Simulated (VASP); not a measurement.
A run of VASP 6.6.1 is set up as follows.

Contents of INCAR:

```
SYSTEM = LuC2
ALGO = Normal
EDIFF = 1E-6
ENCUT = 520
GGA = CA
ISIF = 2
ISMEAR = 0
LASPH = .TRUE.
LCHARG = .TRUE.
LELF = .TRUE.
LREAL = .FALSE.
LVHAR = .TRUE.
LWAVE = .FALSE.
NBANDS = 24
NELM = 100
PREC = Accurate
SIGMA = 0.05
```

The input KPOINTS:

```
k-points
0
G
  6 7 7
  0 0 0
```

Contents of POSCAR:

```
LuC2
1.0
   -1.7392098656      2.2857142059      2.3783967585
    1.7392098656     -2.2857142059      2.3783967585
    1.7392098656      2.2857142059     -2.3783967585
Lu C
1 2
Direct
    0.0000000000      0.0000000000      0.0000000000
    0.6419987570      0.5000000000      0.1419987570
    0.3580012430      0.5000000000      0.8580012430
```

Potentials or basis: VASP PAW PBE potentials, release 64 (Lu, C).

The run is started by

```bash
$ cat potpaw_PBE.64/Lu/POTCAR potpaw_PBE.64/C/POTCAR > POTCAR
$ mpirun -np 1 vasp_std > vasp.out
```

Task: What does it give for the pressure?

Result: 1.1 GPa.

Task: Estimate the band gap on the k mesh.

Result: Zero (an odd number of electrons rules out a gap without spin polarisation).

Task: What does it give for the largest force?

Result: 0.032 eV/Å.

Forces in eV/Å, atoms in the order of the input:
```
Lu   0.000  0.000  0.000
C    0.000  0.032  0.000
C    0.000 -0.032  0.000
```

Caveat: the PAW data sets were made with another functional, which shifts forces and pressure a little; spin-orbit coupling is left out, which moves the levels of the heavy elements.

Run time: the LDA single point behind this (3 atoms in its input) took 54 s on one MPI rank of Intel Xeon 6975P-C (Granite Rapids). The host was shared with other jobs, which can slow a run.
